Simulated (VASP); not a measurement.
# EuSbO3 (Pm-3m) in VASP: further runs

The runs below take EuSbO3 through single point, with BLYP, PBEsol, LDA.

Everything below comes from runs of VASP 6.6.1. Logs are shortened: lines on timing, memory, paths and dates and some standing lists are left out, and cuts for length are marked.

### Step 1. The crystal as given

Symmetry: Pm-3m, No. 221, cubic system. Conventional cell: a = 4.219 Å, b = 4.219 Å, c = 4.219 Å, α = 90.00°, β = 90.00°, γ = 90.00°. Around Eu (site symmetry m-3m) lie 12 O at 2.98 Å. Around Sb (site symmetry m-3m) lie 6 O at 2.11 Å. Around O (site symmetry 4/mmm) lie 2 Sb at 2.11 Å.

The cell comes from a database or a generator and needn't be the stable form of this composition.

### Step 2. Single point, BLYP, collinear spin, typed start

INCAR reads:

```
PREC = Accurate
ENCUT = 520
EDIFF = 1E-6
ISMEAR = 0
SIGMA = 0.1
LREAL = F
LASPH = T
NELM = 150
ALGO = Normal
ISIF = 2
LWAVE = F
LCHARG = F
ISPIN = 2
MAGMOM = 7 0 0 0 0
LORBIT = 11
LMAXMIX = 6
GGA = B5
ALDAX = 1.0
AGGAX = 1.0
AGGAC = 1.0
ALDAC = 0.0
NBANDS = 32
```

KPOINTS reads:

```
Automatic mesh
0
Gamma
  5 5 5
```

POSCAR reads:

```
EuSbO3
1.0
    4.2186650000      0.0000000000      0.0000000000
    0.0000000000      4.2186650000      0.0000000000
    0.0000000000      0.0000000000      4.2186650000
Eu Sb O
1 1 3
Direct
    0.0000000000      0.0000000000      0.0000000000
    0.5000000000      0.5000000000      0.5000000000
    0.5000000000      0.5000000000      0.0000000000
    0.5000000000      0.0000000000      0.5000000000
    0.0000000000      0.5000000000      0.5000000000
```

Potentials or basis: VASP PAW PBE potentials, release 64 (Eu, Sb, O).

Started as:

```
cat potpaw_PBE.64/Eu/POTCAR potpaw_PBE.64/Sb/POTCAR potpaw_PBE.64/O/POTCAR > POTCAR
mpirun -np 1 vasp_std > vasp.out
```

OUTCAR:

```text
PREC = Accurate
   ENCUT = 520
   EDIFF = 1E-6
   ISMEAR = 0
   LREAL = F
   LASPH = T
   NELM = 150
   ISIF = 2
   ISPIN = 2
   LORBIT = 11
   GGA = B5

 ion  position               nearest neighbor table
   1  0.000  0.000  0.000-   2 3.65   2 3.65   2 3.65   2 3.65   2 3.65   2 3.65   2 3.65   2 3.65

   2  0.500  0.500  0.500-   3 2.11   4 2.11   5 2.11   3 2.11   4 2.11   5 2.11   1 3.65   1 3.65
                             1 3.65   1 3.65   1 3.65   1 3.65   1 3.65   1 3.65
   3  0.500  0.500  0.000-   2 2.11   2 2.11
   4  0.500  0.000  0.500-   2 2.11   2 2.11
   5  0.000  0.500  0.500-   2 2.11   2 2.11

  LATTYP: Found a simple cubic cell.
 ALAT       =     4.2186650000

  Lattice vectors:

 A1 = (   4.2186650000,   0.0000000000,   0.0000000000)
 A2 = (   0.0000000000,   4.2186650000,   0.0000000000)
 A3 = (   0.0000000000,   0.0000000000,   4.2186650000)

Analysis of symmetry for initial positions (statically):
=====================================================================
 Subroutine PRICEL returns:
 Original cell was already a primitive cell.

 Routine SETGRP: Setting up the symmetry group for a
 simple cubic supercell.

 Subroutine GETGRP returns: Found 48 space group operations
[... 9 lines left out ...]

 Routine SETGRP: Setting up the symmetry group for a
 simple cubic supercell.

 Subroutine GETGRP returns: Found 48 space group operations
 (whereof 48 operations were pure point group operations)
 out of a pool of 48 trial point group operations.

The dynamic configuration has the point symmetry O_h .

Analysis of structural, dynamic, and magnetic symmetry:
=====================================================================
 Subroutine PRICEL returns:
 Original cell was already a primitive cell.

 Routine SETGRP: Setting up the symmetry group for a
 simple cubic supercell.

 Subroutine GETGRP returns: Found 48 space group operations
 (whereof 48 operations were pure point group operations)
 out of a pool of 48 trial point group operations.

The overall configuration has the point symmetry O_h .

 Subroutine INISYM returns: Found 48 space group operations
[... 5 lines left out ...]
                                     Primitive cell

  volume of cell :      75.0801

  direct lattice vectors                    reciprocal lattice vectors
     4.218665000  0.000000000  0.000000000     0.237041813  0.000000000  0.000000000
     0.000000000  4.218665000  0.000000000     0.000000000  0.237041813  0.000000000
     0.000000000  0.000000000  4.218665000     0.000000000  0.000000000  0.237041813

  length of vectors
     4.218665000  4.218665000  4.218665000     0.237041813  0.237041813  0.237041813

  position of ions in fractional coordinates (direct lattice)
     0.000000000  0.000000000  0.000000000
     0.500000000  0.500000000  0.500000000
     0.500000000  0.500000000  0.000000000
     0.500000000  0.000000000  0.500000000
     0.000000000  0.500000000  0.500000000

  ion indices of the primitive-cell ions
   primitive index   ion index
                 1           1
                 2           2
                 3           3
                 4           4
                 5           5

----------------------------------------------------------------------------------------

 KPOINTS: Automatic mesh

Automatic generation of k-mesh.
 Grid dimensions read from file:
 generate k-points for:    5    5    5

 Generating k-lattice:

  Cartesian coordinates                     Fractional coordinates (reciprocal lattice)
     0.047408363  0.000000000  0.000000000     0.200000000  0.000000000  0.000000000
     0.000000000  0.047408363  0.000000000     0.000000000  0.200000000  0.000000000
     0.000000000  0.000000000  0.047408363     0.000000000  0.000000000  0.200000000

  Length of vectors
     0.047408363  0.047408363  0.047408363

  Shift w.r.t. Gamma in fractional coordinates (k-lattice)
     0.000000000  0.000000000  0.000000000

 Subroutine IBZKPT returns following result:
 ===========================================

 Found     10 irreducible k-points:

 Following reciprocal coordinates:
            Coordinates               Weight
  0.000000  0.000000  0.000000      1.000000
  0.200000  0.000000  0.000000      6.000000
  0.400000  0.000000  0.000000      6.000000
  0.200000  0.200000  0.000000     12.000000
  0.400000  0.200000  0.000000     24.000000
  0.400000  0.400000  0.000000     12.000000
  0.200000  0.200000  0.200000      8.000000
  0.400000  0.200000  0.200000     24.000000
  0.400000  0.400000  0.200000     24.000000
  0.400000  0.400000  0.400000      8.000000
   k-points           NKPTS =     10   k-points in BZ     NKDIM =     10   number of bands    NBANDS=     32
   number of dos      NEDOS =    301   number of ions     NIONS =      5
   total plane-waves  NPLWV =  32768
   dimension x,y,z NGX =    32 NGY =   32 NGZ =   32
   dimension x,y,z NGXF=    64 NGYF=   64 NGZF=   64
   ions per type =               1   1   3
   NGX,Y,Z   is equivalent  to a cutoff of  12.61, 12.61, 12.61 a.u.
   NGXF,Y,Z  is equivalent  to a cutoff of  25.22, 25.22, 25.22 a.u.
 SYSTEM =  unknown system
   PREC   = accura    normal or accurate (medium, high low for compatibility)
   ISTART =      0    job   : 0-new  1-cont  2-samecut
   ICHARG =      2    charge: 1-file 2-atom 10-const
   ISPIN  =      2    spin polarized calculation?
   LNONCOLLINEAR =      F non collinear calculations
   LSORBIT =      F    spin-orbit coupling
   LASPH  =      T    aspherical Exc in radial PAW
   ENCUT  =  520.0 eV  38.22 Ry    6.18 a.u.   7.84  7.84  7.84*2*pi/ulx,y,z
   NELM   =    150;   NELMIN=  2; NELMDL= -5     # of ELM steps
   EDIFF  = 0.1E-05   stopping-criterion for ELM
   LREAL  =      F    real-space projection
   EDIFFG = 0.1E-04   stopping-criterion for IOM
   NSW    =      0    number of steps for IOM
   IBRION =     -1    ionic relax: 0-MD 1-quasi-New 2-CG
   NFREE  =      0    steps in history (QN), initial steepest desc. (CG)
   ISIF   =      2    stress and relaxation
   ISYM   =      2    0-nonsym 1-usesym 2-fastsym
   POTIM  = 0.5000    time-step for ionic-motion
   TEBEG  =    0.0;   TEEND  =   0.0 temperature during run
   PSTRESS=    0.0 pullay stress
   NELECT =      40.0000    total number of electrons
   NUPDOWN=      -1.0000    fix difference up-down
   EMIN   =  10.00;   EMAX   =-10.00  energy-range for DOS
   EFERMI =   0.00;   METHOD = LEGACY
   ISMEAR =     0;   SIGMA  =   0.10  broadening in eV -4-tet -1-fermi 0-gaus
   EFERMI_NEDOS =   21; number of points for ismear=-14 and -15
   IALGO  =     38    algorithm
   IMIX   =      4    mixing-type and parameters
     AMIX     =   0.40;   BMIX     =  1.00
     AMIX_MAG =   1.60;   BMIX_MAG =  1.00
  volume/ion in A,a.u.               =      15.02       101.33
  Fermi-wavevector in a.u.,A,eV,Ry     =   1.327149  2.507949 23.964286  1.761325
  Thomas-Fermi vector in A             =   2.456483
   LORBIT       =     11    0 simple, 1 ext, 2 COOP (PROOUT), +10 PAW based schemes
   GGA     = B5    functional components
   LHFCALC =     F    Hartree Fock is set to
   AEXX    =    0.0000 exact exchange contribution
   IVDW    =     0    specifies the selected vdW correction
   LEPSILON=     F    determine dielectric tensor
   LRPA    =     F    only Hartree local field effects (RPA)
 spin polarized calculation
 Gauss-broadening in eV      SIGMA  =   0.10
  energy-cutoff  :      520.00
  volume of cell :       75.08
 maximum number of plane-waves:      2043
 NGX is ok and might be reduce to    32
   NGX = 15   NGY = 15   NGZ = 15

 number of electron      39.9999985 magnetization       6.8235247

 Free energy of the ion-electron system (eV)
  ---------------------------------------------------
  ext. energy  EPLUGINS =         0.00000000
  ---------------------------------------------------
  free energy    TOTEN  =       -37.63649778 eV

  energy without entropy =      -37.61664837  energy(sigma->0) =      -37.62657307

 E-fermi :   6.7653     XC(G=0): -10.1485

 val. band max:        6.7304431457   @ k =   0.4000   0.2000   0.2000
 cond. band min:       6.8389436127   @ k =   0.4000   0.2000   0.2000
 fundamental gap:      0.1085004670
 Fermi energy:         6.7652612561

 spin component 1

 k-point     1 :       0.0000    0.0000    0.0000
  band No.  band energies     occupation
      1     -34.7720      1.00000
      2     -13.7319      1.00000
      3     -13.6714      1.00000
      4     -13.6714      1.00000
      5     -13.6714      1.00000
      6     -11.6229      1.00000
[... 24 lines left out ...]
     31      15.0365      0.00000
     32      15.0365      0.00000
[... 283 lines left out ...]
      1     -34.7611      1.00000
      2     -13.8246      1.00000
      3     -13.7665      1.00000
      4     -13.7665      1.00000
      5     -12.4334      1.00000
      6     -12.2739      1.00000
[... 24 lines left out ...]
     31      12.1107      0.00000
     32      12.1221      0.00000
 Fermi energy:         6.7652612561

 spin component 2

 k-point     1 :       0.0000    0.0000    0.0000
  band No.  band energies     occupation
      1     -31.8458      1.00000
      2     -13.7595      1.00000
      3     -11.6638      1.00000
      4     -11.6638      1.00000
      5     -11.5515      1.00000
      6     -11.5515      1.00000
[... 24 lines left out ...]
     31      15.0570      0.00000
     32      15.0570      0.00000
[... 284 lines left out ...]
      2     -12.6925      1.00000
      3     -12.3826      1.00000
      4     -12.3826      1.00000
      5     -11.6012      1.00000
      6     -11.6012      1.00000
[... 24 lines left out ...]
     31      12.6675      0.00000
     32      12.6706      0.00000

------------------------ aborting loop because EDIFF is reached ----------------------------------------

  FORCE on cell =-STRESS in cart. coord.  units (eV):
  Direction    XX          YY          ZZ          XY          YZ          ZX
  --------------------------------------------------------------------------------------
  -------------------------------------------------------------------------------------
  Total        2.3181425      2.3181425      2.3181425      0.0000000     -0.0000000      0.0000000
  in kB       49.4681402     49.4681402     49.4681402      0.0000000     -0.0000000      0.0000000
  external PRESSURE =      49.4681402 kB  Pullay stress =       0.0000000 kB

 VOLUME and BASIS-vectors are now :
 -----------------------------------------------------------------------------
  energy-cutoff  :      520.00
  volume of cell :       75.08
      direct lattice vectors                 reciprocal lattice vectors
     4.218665000  0.000000000  0.000000000     0.237041813  0.000000000  0.000000000
     0.000000000  4.218665000  0.000000000     0.000000000  0.237041813  0.000000000
     0.000000000  0.000000000  4.218665000     0.000000000  0.000000000  0.237041813

 POSITION                                       TOTAL-FORCE (eV/Angst)
 -----------------------------------------------------------------------------------
      0.00000      0.00000      0.00000         0.000000      0.000000      0.000000
      2.10933      2.10933      2.10933         0.000000      0.000000      0.000000
      2.10933      2.10933      0.00000         0.000000      0.000000      0.000000
      2.10933      0.00000      2.10933         0.000000      0.000000      0.000000
      0.00000      2.10933      2.10933         0.000000      0.000000      0.000000
 -----------------------------------------------------------------------------------
    total drift:                                0.000000     -0.000000     -0.000000

  FREE ENERGIE OF THE ION-ELECTRON SYSTEM (eV)
  ---------------------------------------------------
  free  energy   TOTEN  =       -37.6364977770 eV

  energy  without entropy=      -37.6166483680  energy(sigma->0) =      -37.62657307

 total charge

# of ion       s       p       d       f       tot
--------------------------------------------------
    1        2.009   5.744   0.169   6.757  14.680
    2        1.221   0.862   0.180   0.000   2.263
    3        1.573   3.432   0.000   0.000   5.005
    4        1.573   3.432   0.000   0.000   5.005
    5        1.573   3.432   0.000   0.000   5.005
--------------------------------------------------
tot          7.950  16.903   0.349   6.757  31.959

 magnetization (x)

# of ion       s       p       d       f       tot
--------------------------------------------------
    1       -0.017  -0.112   0.027   6.732   6.631
    2       -0.019  -0.005  -0.000   0.000  -0.025
    3       -0.001  -0.021   0.000   0.000  -0.022
    4       -0.001  -0.021   0.000   0.000  -0.022
    5       -0.001  -0.021   0.000   0.000  -0.022
--------------------------------------------------
tot         -0.039  -0.180   0.027   6.732   6.540
```

It took 70 s on 1 thread of Intel Xeon Platinum 8488C (Sapphire Rapids), shared host; peak memory 0.23 GiB.

What came out:

- Free energy: -37.6365 eV
- Pressure: 4.9 GPa
- Band gap on the k mesh: none (metal or under the smearing width)
- Net moment: 6.82 μB per cell
- Site moments: Eu +6.63; Sb -0.03; O -0.02 μB
- Valence electrons inside the program's atomic spheres: Eu 14.68; Sb 2.26; O 5.00

Caveat: the PAW data sets were made with another functional, which shifts forces and pressure a little; spin-orbit coupling is left out, which moves the levels of the heavy elements; a cell with one magnetic atom can't hold antiferromagnetic order, which such compounds often take; without U or exact exchange the f levels are misplaced, which can shift volumes.

### Step 3. Single point, PBEsol, collinear spin, typed start

INCAR reads:

```
PREC = Accurate
ENCUT = 520
EDIFF = 1E-7
ISMEAR = 0
SIGMA = 0.1
LREAL = False
LASPH = True
NELM = 150
ALGO = Normal
ISIF = 2
LWAVE = False
LCHARG = True
ISPIN = 2
MAGMOM = 7 0 0 0 0
LORBIT = 11
LMAXMIX = 6
GGA = PS
LELF = True
LVHAR = True
NBANDS = 32
```

KPOINTS is that of step 2.

POSCAR is that of step 2.

Potentials or basis: VASP PAW PBE potentials, release 64 (Eu, Sb, O).

Started as:

```
cat potpaw_PBE.64/Eu/POTCAR potpaw_PBE.64/Sb/POTCAR potpaw_PBE.64/O/POTCAR > POTCAR
mpirun -np 1 vasp_std > vasp.out
```

Wall time 49 s (1 thread of Intel Xeon Platinum 8488C (Sapphire Rapids), shared host); peak memory 0.23 GiB.

The run converged. Its results:

- Free energy: -41.5370 eV
- Pressure: -3.8 GPa
- Band gap on the k mesh: none (metal or under the smearing width)
- Net moment: 6.79 μB per cell
- Site moments: Eu +6.62; Sb -0.03; O -0.03 μB
- Valence electrons inside the program's atomic spheres: Eu 14.63; Sb 2.27; O 4.97

Levels at points of the mesh, in eV from the Fermi level:
Spin up:
```tsv
k point	band 21	band 22	band 23	band 24	band 25	band 26	band 27	band 28
(0.00, 0.00, 0.00)	-0.15	-0.08	-0.08	-0.08	1.27	1.27	1.47	2.93
```
Spin down:
```
           k point  band 15  band 16  band 17  band 18  band 19  band 20
(0.00, 0.00, 0.00)    -3.58    -3.58    -3.58     1.98     1.98     1.99
```

Caveat: the PAW data sets were made with another functional, which shifts forces and pressure a little; spin-orbit coupling is left out, which moves the levels of the heavy elements; a cell with one magnetic atom can't hold antiferromagnetic order, which such compounds often take; without U or exact exchange the f levels are misplaced, which can shift volumes. With open d or f shells a metallic result of PBEsol can be an artefact of self-interaction; +U or a hybrid may open a gap.

### Step 4. Single point, LDA, collinear spin, typed start

INCAR reads:

```
ALGO = Normal ; EDIFF = 1E-6
ENCUT = 520 ; GGA = CA
ISIF = 2 ; ISMEAR = 0
ISPIN = 2 ; LASPH = True
LCHARG = True ; LELF = True
LMAXMIX = 6 ; LORBIT = 11
LREAL = False ; LVHAR = True
LWAVE = False ; MAGMOM = 7 0 0 0 0
NBANDS = 32 ; NELM = 150
PREC = Accurate ; SIGMA = 0.1
```

KPOINTS reads:

```
k-points
0
Gamma
  5 5 5
```

POSCAR is that of step 3.

Started as:

```
cat potpaw_PBE.64/Eu/POTCAR potpaw_PBE.64/Sb/POTCAR potpaw_PBE.64/O/POTCAR > POTCAR
mpirun -np 1 vasp_std > vasp.out
```

It took 36 s on 1 thread of Intel Xeon Platinum 8488C (Sapphire Rapids), shared host; peak memory 0.19 GiB.

Results (log left out):

- Free energy: -43.0911 eV
- Pressure: -7.2 GPa
- Band gap on the k mesh: none (metal or under the smearing width)
- Net moment: 6.80 μB per cell
- Site moments: Eu +6.62; Sb -0.03; O -0.03 μB
- Valence electrons inside the program's atomic spheres: Eu 14.60; Sb 2.28; O 4.96

Levels at points of the mesh, in eV from the Fermi level:
Spin up:
```
           k point  band 22  band 23  band 24  band 25  band 26  band 27
(0.00, 0.00, 0.00)    -0.08    -0.08    -0.08     1.25     1.25     1.44
```
Spin down:
| k point | band 13 | band 14 | band 15 | band 16 | band 17 | band 18 | band 19 | band 20 | band 21 | band 22 |
| --- | --- | --- | --- | --- | --- | --- | --- | --- | --- | --- |
| (0.00, 0.00, 0.00) | -3.75 | -3.75 | -3.57 | -3.57 | -3.57 | 1.85 | 1.85 | 1.87 | 3.66 | 3.66 |

Caveat: the PAW data sets were made with another functional, which shifts forces and pressure a little; spin-orbit coupling is left out, which moves the levels of the heavy elements; a cell with one magnetic atom can't hold antiferromagnetic order, which such compounds often take; without U or exact exchange the f levels are misplaced, which can shift volumes. With open d or f shells a metallic result of LDA can be an artefact of self-interaction; +U or a hybrid may open a gap.

### Step 5. The runs side by side

```tsv
level	gap on the mesh (eV)	pressure (GPa)	moment (μB)
BLYP	none	4.9	6.82
PBEsol	none	-3.8	6.79
LDA	none	-7.2	6.80
```

Alike in all rows: task single point; potentials or basis VASP PAW PBE potentials, release 64 (Eu, Sb, O); spin collinear, typed start; cell as given; k mesh 5 × 5 × 5; cutoff (eV) 520; smearing gaussian 0.1 eV.

Every run on the cell as given and a fine mesh finds a metal. The pressure there spans -7.2 GPa (LDA) to 4.9 GPa (BLYP); a positive pressure means that this level wants a larger cell, a negative one a smaller.

Caveats: the PAW data sets were made with another functional, which shifts forces and pressure a little; spin-orbit coupling is left out, which moves the levels of the heavy elements; a cell with one magnetic atom can't hold antiferromagnetic order, which such compounds often take; without U or exact exchange the f levels are misplaced, which can shift volumes.

Total energies depend on the potentials used, so only differences within one code and one set of settings carry meaning.
